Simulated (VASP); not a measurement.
# TaRu (P4/mmm) in VASP: further runs

TaRu is run at these levels: r2SCAN; tasks: single point.

Program: VASP 6.6.1. These are calculated values, not measurements. Logs are shortened: lines on timing, memory, paths and dates and some standing lists are left out, and cuts for length are marked.

## 1. The cell of the first run

It takes space group P4/mmm (No. 123, tetragonal). Conventional cell: a = 3.283 Å, b = 3.283 Å, c = 3.139 Å, α = 90.00°, β = 90.00°, γ = 90.00°. Within 3.7 Å of Ta (site symmetry 4/mmm) lie 8 Ru at 2.80 Å and 6 Ta at 3.14 to 3.28 Å. Within 3.7 Å of Ru (site symmetry 4/mmm) lie 8 Ta at 2.80 Å and 6 Ru at 3.14 to 3.28 Å.

## 2. Single point, r2SCAN (strain +0.030 along x and y, -0.015 along z)

Contents of POSCAR:

```
TaRu
1.0
    3.2826100000      0.0000000000      0.0000000000
    0.0000000000      3.2826100000      0.0000000000
    0.0000000000      0.0000000000      3.1391950000
Ta Ru
1 1
Direct
    0.5000000000      0.5000000000      0.5000000000
    0.0000000000      0.0000000000      0.0000000000
```

Contents of INCAR.step1:

```
SYSTEM = TaRu
PREC     = Accurate       ! precision mode
ENCUT    = 520            ! plane-wave cutoff, eV
ISMEAR   = 0              ! smearing method
SIGMA    = 0.15           ! smearing width, eV
LREAL    = .False.        ! projectors in reciprocal space
LASPH    = .True.         ! aspherical terms in the spheres
NELM     = 100            ! most SCF steps
NBANDS   = 20             ! bands
GGA      = PE             ! functional
ALGO     = Normal         ! electronic algorithm
EDIFF    = 1E-4           ! SCF threshold, eV
LWAVE    = .True.         ! write WAVECAR
LCHARG   = .False.        ! write CHGCAR
```

Contents of INCAR.step2:

```
SYSTEM = TaRu
PREC     = Accurate       ! precision mode
ENCUT    = 520            ! plane-wave cutoff, eV
EDIFF    = 1E-6           ! SCF threshold, eV
ISMEAR   = 0              ! smearing method
SIGMA    = 0.15           ! smearing width, eV
LREAL    = .False.        ! projectors in reciprocal space
LASPH    = .True.         ! aspherical terms in the spheres
NELM     = 100            ! most SCF steps
ALGO     = Normal         ! electronic algorithm
ISIF     = 2              ! what is computed and relaxed
LWAVE    = .False.        ! write WAVECAR
LCHARG   = .False.        ! write CHGCAR
METAGGA  = R2SCAN         ! meta-GGA
LMIXTAU  = .True.       
NBANDS   = 20             ! bands
ISTART   = 1
```

Contents of KPOINTS:

```
Automatic mesh
0
Gamma
  16 16 16
  0 0 0
```

Potentials or basis: VASP PAW PBE potentials, release 64 (Ta_pv, Ru_pv).

Command:

```
$ cat potpaw_PBE.64/Ta_pv/POTCAR potpaw_PBE.64/Ru_pv/POTCAR > POTCAR
$ cp INCAR.step1 INCAR
$ mpirun -np 1 vasp_std > vasp.out
$ cp INCAR.step2 INCAR
$ mpirun -np 1 vasp_std > vasp.out
```

OUTCAR:

```text
SYSTEM = TaRu
   PREC = Accurate
   ENCUT = 520
   EDIFF = 1E-6
   ISMEAR = 0
   LREAL = .False.
   LASPH = .True.
   NELM = 100
   ISIF = 2
   METAGGA = R2SCAN
   ISTART = 1

 ion  position               nearest neighbor table
   1  0.500  0.500  0.500-   2 2.80   2 2.80   2 2.80   2 2.80   2 2.80   2 2.80   2 2.80   2 2.80

   2  0.000  0.000  0.000-   1 2.80   1 2.80   1 2.80   1 2.80   1 2.80   1 2.80   1 2.80   1 2.80

  LATTYP: Found a simple tetragonal cell.
 ALAT       =     3.2826100000
 C/A-ratio  =     0.9563106796

  Lattice vectors:

 A1 = (   3.2826100000,   0.0000000000,   0.0000000000)
 A2 = (   0.0000000000,   3.2826100000,   0.0000000000)
 A3 = (   0.0000000000,   0.0000000000,   3.1391950000)

Analysis of symmetry for initial positions (statically):
=====================================================================
 Subroutine PRICEL returns:
 Original cell was already a primitive cell.

 Routine SETGRP: Setting up the symmetry group for a
 simple tetragonal supercell.

 Subroutine GETGRP returns: Found 16 space group operations
 (whereof 16 operations were pure point group operations)
 out of a pool of 16 trial point group operations.

The static configuration has the point symmetry D_4h.

Analysis of symmetry for dynamics (positions and initial velocities):
=====================================================================
 Subroutine PRICEL returns:
 Original cell was already a primitive cell.

 Routine SETGRP: Setting up the symmetry group for a
 simple tetragonal supercell.

 Subroutine GETGRP returns: Found 16 space group operations
 (whereof 16 operations were pure point group operations)
 out of a pool of 16 trial point group operations.

The dynamic configuration has the point symmetry D_4h.

 Subroutine INISYM returns: Found 16 space group operations
 (whereof 16 operations are pure point group operations),
 and found     1 'primitive' translations

----------------------------------------------------------------------------------------

                                     Primitive cell

  volume of cell :      33.8265

  direct lattice vectors                    reciprocal lattice vectors
     3.282610000  0.000000000  0.000000000     0.304635641  0.000000000  0.000000000
     0.000000000  3.282610000  0.000000000     0.000000000  0.304635641  0.000000000
     0.000000000  0.000000000  3.139195000     0.000000000  0.000000000  0.318553005

  length of vectors
     3.282610000  3.282610000  3.139195000     0.304635641  0.304635641  0.318553005

  position of ions in fractional coordinates (direct lattice)
     0.500000000  0.500000000  0.500000000
     0.000000000  0.000000000  0.000000000

  ion indices of the primitive-cell ions
   primitive index   ion index
                 1           1
                 2           2

----------------------------------------------------------------------------------------

 KPOINTS: Automatic mesh

Automatic generation of k-mesh.
 Grid dimensions read from file:
 generate k-points for:   16   16   16

 Generating k-lattice:

  Cartesian coordinates                     Fractional coordinates (reciprocal lattice)
     0.019039728  0.000000000  0.000000000     0.062500000  0.000000000  0.000000000
     0.000000000  0.019039728  0.000000000     0.000000000  0.062500000  0.000000000
     0.000000000  0.000000000  0.019909563     0.000000000  0.000000000  0.062500000

  Length of vectors
     0.019039728  0.019039728  0.019909563

  Shift w.r.t. Gamma in fractional coordinates (k-lattice)
     0.000000000  0.000000000  0.000000000

 Subroutine IBZKPT returns following result:
 ===========================================

 Found    405 irreducible k-points:

 Following reciprocal coordinates:
            Coordinates               Weight
  0.000000  0.000000  0.000000      1.000000
  0.062500  0.000000  0.000000      4.000000
  0.125000  0.000000  0.000000      4.000000
  0.187500  0.000000  0.000000      4.000000
  0.250000  0.000000  0.000000      4.000000
  0.312500  0.000000  0.000000      4.000000
[... 16 lines left out ...]
  0.437500  0.125000  0.000000      8.000000
  0.500000  0.125000  0.000000      4.000000
 [... further k-points ...]
   k-points           NKPTS =    405   k-points in BZ     NKDIM =    405   number of bands    NBANDS=     20
   number of dos      NEDOS =    301   number of ions     NIONS =      2
   total plane-waves  NPLWV =  13824
   dimension x,y,z NGX =    24 NGY =   24 NGZ =   24
   dimension x,y,z NGXF=    48 NGYF=   48 NGZF=   48
   ions per type =               1   1
   NGX,Y,Z   is equivalent  to a cutoff of  12.15, 12.15, 12.71 a.u.
   NGXF,Y,Z  is equivalent  to a cutoff of  24.31, 24.31, 25.42 a.u.
 SYSTEM =  TaRu
   PREC   = accura    normal or accurate (medium, high low for compatibility)
   ISTART =      1    job   : 0-new  1-cont  2-samecut
   ICHARG =      0    charge: 1-file 2-atom 10-const
   ISPIN  =      1    spin polarized calculation?
   LNONCOLLINEAR =      F non collinear calculations
   LSORBIT =      F    spin-orbit coupling
   LASPH  =      T    aspherical Exc in radial PAW
   ENCUT  =  520.0 eV  38.22 Ry    6.18 a.u.   6.10  6.10  5.84*2*pi/ulx,y,z
   NELM   =    100;   NELMIN=  2; NELMDL=  0     # of ELM steps
   EDIFF  = 0.1E-05   stopping-criterion for ELM
   LREAL  =      F    real-space projection
   EDIFFG = 0.1E-04   stopping-criterion for IOM
   NSW    =      0    number of steps for IOM
   IBRION =     -1    ionic relax: 0-MD 1-quasi-New 2-CG
   NFREE  =      0    steps in history (QN), initial steepest desc. (CG)
   ISIF   =      2    stress and relaxation
   ISYM   =      2    0-nonsym 1-usesym 2-fastsym
   POTIM  = 0.5000    time-step for ionic-motion
   TEBEG  =    0.0;   TEEND  =   0.0 temperature during run
   PSTRESS=    0.0 pullay stress
   NELECT =      25.0000    total number of electrons
   NUPDOWN=      -1.0000    fix difference up-down
   EMIN   =  10.00;   EMAX   =-10.00  energy-range for DOS
   EFERMI =   0.00;   METHOD = LEGACY
   ISMEAR =     0;   SIGMA  =   0.15  broadening in eV -4-tet -1-fermi 0-gaus
   EFERMI_NEDOS =   21; number of points for ismear=-14 and -15
   IALGO  =     38    algorithm
   IMIX   =      4    mixing-type and parameters
     AMIX     =   0.40;   BMIX     =  1.00
     AMIX_MAG =   1.60;   BMIX_MAG =  1.00
  volume/ion in A,a.u.               =      16.91       114.14
  Fermi-wavevector in a.u.,A,eV,Ry     =   1.480139  2.797057 29.807805  2.190812
  Thomas-Fermi vector in A             =   2.594210
   LORBIT       =      0    0 simple, 1 ext, 2 COOP (PROOUT), +10 PAW based schemes
   METAGGA = R2SCAN    functional components
   LHFCALC =     F    Hartree Fock is set to
   AEXX    =    0.0000 exact exchange contribution
   IVDW    =     0    specifies the selected vdW correction
   LEPSILON=     F    determine dielectric tensor
   LRPA    =     F    only Hartree local field effects (RPA)
 non-spin polarized calculation
 Gauss-broadening in eV      SIGMA  =   0.15
  energy-cutoff  :      520.00
  volume of cell :       33.83
 maximum number of plane-waves:       928
   NGX = 13   NGY = 13   NGZ = 11

 number of electron      25.0000007 magnetization

 Free energy of the ion-electron system (eV)
  ---------------------------------------------------
  ext. energy  EPLUGINS =         0.00000000
  ---------------------------------------------------
  free energy    TOTEN  =       -74.53700363 eV

  energy without entropy =      -74.50489161  energy(sigma->0) =      -74.52094762

 E-fermi :   8.6580     XC(G=0): -14.0622

 val. band max:        8.6558227187   @ k =   0.4375   0.0000   0.0000
 cond. band min:       8.6612546086   @ k =   0.4375   0.4375   0.1250
 fundamental gap:      0.0054318899
 Fermi energy:         8.6580497203

 k-point     1 :       0.0000    0.0000    0.0000
  band No.  band energies     occupation
      1     -35.8388      2.00000
      2     -35.8388      2.00000
      3     -35.8156      2.00000
      4     -27.8095      2.00000
      5     -27.8095      2.00000
      6     -27.7489      2.00000
[... 12 lines left out ...]
     19      16.2060      0.00000
     20      17.1314      0.00000

 k-point     2 :       0.0625    0.0000    0.0000
  band No.  band energies     occupation
      1     -35.8415      2.00000
      2     -35.8382      2.00000
      3     -35.8151      2.00000
      4     -27.8192      2.00000
      5     -27.8096      2.00000
      6     -27.7489      2.00000
[... 12 lines left out ...]
     19      16.6081      0.00000
     20      17.1310      0.00000

 k-point     3 :       0.1250    0.0000    0.0000
  band No.  band energies     occupation
      1     -35.8493      2.00000
      2     -35.8366      2.00000
      3     -35.8138      2.00000
      4     -27.8465      2.00000
      5     -27.8100      2.00000
      6     -27.7488      2.00000
[... 12 lines left out ...]
     19      17.1288      0.00000
     20      17.5600      0.00000

 k-point     4 :       0.1875    0.0000    0.0000
  band No.  band energies     occupation
      1     -35.8609      2.00000
      2     -35.8342      2.00000
      3     -35.8117      2.00000
      4     -27.8873      2.00000
      5     -27.8106      2.00000
      6     -27.7487      2.00000
[... 12 lines left out ...]
     19      17.1288      0.00000
     20      18.5298      0.00000

 k-point     5 :       0.2500    0.0000    0.0000
  band No.  band energies     occupation
      1     -35.8746      2.00000
      2     -35.8313      2.00000
      3     -35.8092      2.00000
      4     -27.9349      2.00000
      5     -27.8113      2.00000
      6     -27.7485      2.00000
[... 12 lines left out ...]
     19      17.1288      0.00000
     20      18.5303      0.00000
[... 353 lines left out ...]
      6     -27.7462      2.00000
[... 12 lines left out ...]
     19      17.1288      0.00000
     20      18.5267      0.00000

 k-point    22 :       0.3750    0.1250    0.0000
  band No.  band energies     occupation
      1     -35.9008      2.00000
      2     -35.8396      2.00000
      3     -35.8034      2.00000
      4     -28.0141      2.00000
      5     -27.8402      2.00000
      6     -27.7456      2.00000
[... 12 lines left out ...]
     19      17.1288      0.00000
     20      18.5281      0.00000

 k-point    23 :       0.4375    0.1250    0.0000
  band No.  band energies     occupation
      1     -35.9088      2.00000
      2     -35.8385      2.00000
      3     -35.8021      2.00000
      4     -28.0391      2.00000
      5     -27.8398      2.00000
      6     -27.7452      2.00000
[... 12 lines left out ...]
     19      17.1288      0.00000
     20      18.5285      0.00000

 k-point    24 :       0.5000    0.1250    0.0000
  band No.  band energies     occupation
      1     -35.9116      2.00000
      2     -35.8381      2.00000
      3     -35.8017      2.00000
      4     -28.0479      2.00000
      5     -27.8396      2.00000
      6     -27.7451      2.00000
[... 12 lines left out ...]
     19      17.1288      0.00000
     20      18.5286      0.00000

 [... further k-points ...]
[... 5 lines left out ...]
  --------------------------------------------------------------------------------------
  -------------------------------------------------------------------------------------
  Total       -3.2696752     -3.2696752     -3.6743991      0.0000000      0.0000000      0.0000000
  in kB     -154.8667988   -154.8667988   -174.0363802      0.0000000      0.0000000      0.0000000
  external PRESSURE =    -161.2566592 kB  Pullay stress =       0.0000000 kB

 VOLUME and BASIS-vectors are now :
 -----------------------------------------------------------------------------
  energy-cutoff  :      520.00
  volume of cell :       33.83
      direct lattice vectors                 reciprocal lattice vectors
     3.282610000  0.000000000  0.000000000     0.304635641  0.000000000  0.000000000
     0.000000000  3.282610000  0.000000000     0.000000000  0.304635641  0.000000000
     0.000000000  0.000000000  3.139195000     0.000000000  0.000000000  0.318553005

 POSITION                                       TOTAL-FORCE (eV/Angst)
 -----------------------------------------------------------------------------------
      1.64131      1.64131      1.56960         0.000000      0.000000      0.000000
      0.00000      0.00000      0.00000         0.000000      0.000000      0.000000
 -----------------------------------------------------------------------------------
    total drift:                                0.000000      0.000000     -0.000000

  FREE ENERGIE OF THE ION-ELECTRON SYSTEM (eV)
  ---------------------------------------------------
  free  energy   TOTEN  =       -74.5370036305 eV

  energy  without entropy=      -74.5048916087  energy(sigma->0) =      -74.52094762
```

Wall time 16 min (1 thread of Oxide Virtual Turin-like, shared host); peak memory 0.33 GiB.

What came out:

| Quantity | Value |
| --- | --- |
| Free energy | -74.5370 eV |
| Pressure | -16.1 GPa |
| Band gap on the k mesh | zero (an odd number of electrons rules out a gap without spin polarisation) |

Levels at points of the mesh, in eV from the Fermi level:
```tsv
k point	band 9	band 10	band 11	band 12	band 13	band 14	band 15	band 16	band 17	band 18
(0.00, 0.00, 0.00)	-5.66	-2.60	-2.20	-2.20	0.73	1.37	3.90	3.90	3.90	7.55
(0.50, 0.00, 0.00)	-3.71	-2.47	-2.28	-2.20	-1.36	-0.11	0.45	0.54	2.42	3.99
(0.50, 0.50, 0.00)	-3.65	-3.65	-0.42	-0.21	0.04	0.04	1.11	3.78	4.12	4.12
(0.00, 0.00, 0.50)	-3.58	-2.55	-2.55	-2.01	-1.53	-0.22	-0.22	1.25	2.09	5.00
(0.50, 0.00, 0.50)	-4.15	-4.12	-0.32	0.37	0.39	0.45	1.81	4.02	4.16	4.17
(0.50, 0.50, 0.50)	-3.73	-3.00	-3.00	-2.75	-0.32	-0.09	4.01	4.30	7.17	7.92
```

Caveat: the cell differs from its parent crystal (strain +0.030 along x and y, -0.015 along z); the cell stands under tension; the PAW data sets were made with another functional, which shifts forces and pressure a little; spin-orbit coupling is left out, which moves the levels of the heavy elements.

## 3. Single point, r2SCAN (strain +0.030 along x and y, +0.000 along z)

POSCAR, as its differences from that of step 2:

```diff
@@ -4,3 +4,3 @@
     0.0000000000      3.2826100000      0.0000000000
-    0.0000000000      0.0000000000      3.1391950000
+    0.0000000000      0.0000000000      3.1870000000
 Ta Ru
```

Contents of INCAR.step1:

```
SYSTEM = TaRu
  PREC = Accurate
  ENCUT = 520
  ISMEAR = 0
  SIGMA = 0.15
  LREAL = .False.
  LASPH = .True.
  NELM = 60
  NBANDS = 20
  GGA = PE
  ALGO = Normal
  EDIFF = 1E-4
  LWAVE = .True.
  LCHARG = .False.
```

Contents of INCAR.step2:

```
SYSTEM = TaRu
  PREC = Accurate
  ENCUT = 520
  EDIFF = 1E-6
  ISMEAR = 0
  SIGMA = 0.15
  LREAL = .False.
  LASPH = .True.
  NELM = 60
  ALGO = Normal
  ISIF = 2
  LWAVE = .False.
  LCHARG = .False.
  METAGGA = R2SCAN
  LMIXTAU = .True.
  NBANDS = 20
  ISTART = 1
```

KPOINTS is that of step 2.

Potentials or basis: VASP PAW PBE potentials, release 64 (Ta_pv, Ru_pv).

Command:

```
$ cat potpaw_PBE.64/Ta_pv/POTCAR potpaw_PBE.64/Ru_pv/POTCAR > POTCAR
$ cp INCAR.step1 INCAR
$ mpirun -np 1 vasp_std > vasp.out
$ cp INCAR.step2 INCAR
$ mpirun -np 1 vasp_std > vasp.out
```

It took 11 min on 1 thread of Oxide Virtual Turin-like, shared host; peak memory 0.34 GiB.

Results (log left out):

```
Free energy            : -74.4748 eV
Pressure               : -19.0 GPa
Band gap on the k mesh : zero (an odd number of electrons rules out a gap without spin polarisation)
```

Stress tensor (GPa, compression positive):
```
-17.95   0.00   0.00
  0.00 -17.95   0.00
  0.00   0.00 -21.18
```

Levels at points of the mesh, in eV from the Fermi level:
| k point | band 10 | band 11 | band 12 | band 13 | band 14 | band 15 |
| --- | --- | --- | --- | --- | --- | --- |
| (0.00, 0.00, 0.00) | -2.50 | -2.25 | -2.25 | 0.81 | 1.22 | 3.78 |
| (0.50, 0.00, 0.00) | -2.44 | -2.27 | -2.22 | -1.40 | -0.09 | 0.28 |
| (0.50, 0.50, 0.00) | -3.72 | -0.40 | -0.13 | 0.06 | 0.06 | 1.23 |
| (0.00, 0.00, 0.50) | -2.50 | -2.50 | -2.04 | -1.50 | -0.15 | -0.15 |
| (0.50, 0.00, 0.50) | -4.02 | -0.32 | 0.26 | 0.28 | 0.29 | 1.68 |
| (0.50, 0.50, 0.50) | -2.95 | -2.95 | -2.80 | -0.31 | -0.16 | 3.95 |

Caveat: the cell differs from its parent crystal (strain +0.030 along x and y, +0.000 along z); the cell stands under tension; the PAW data sets were made with another functional, which shifts forces and pressure a little; spin-orbit coupling is left out, which moves the levels of the heavy elements.
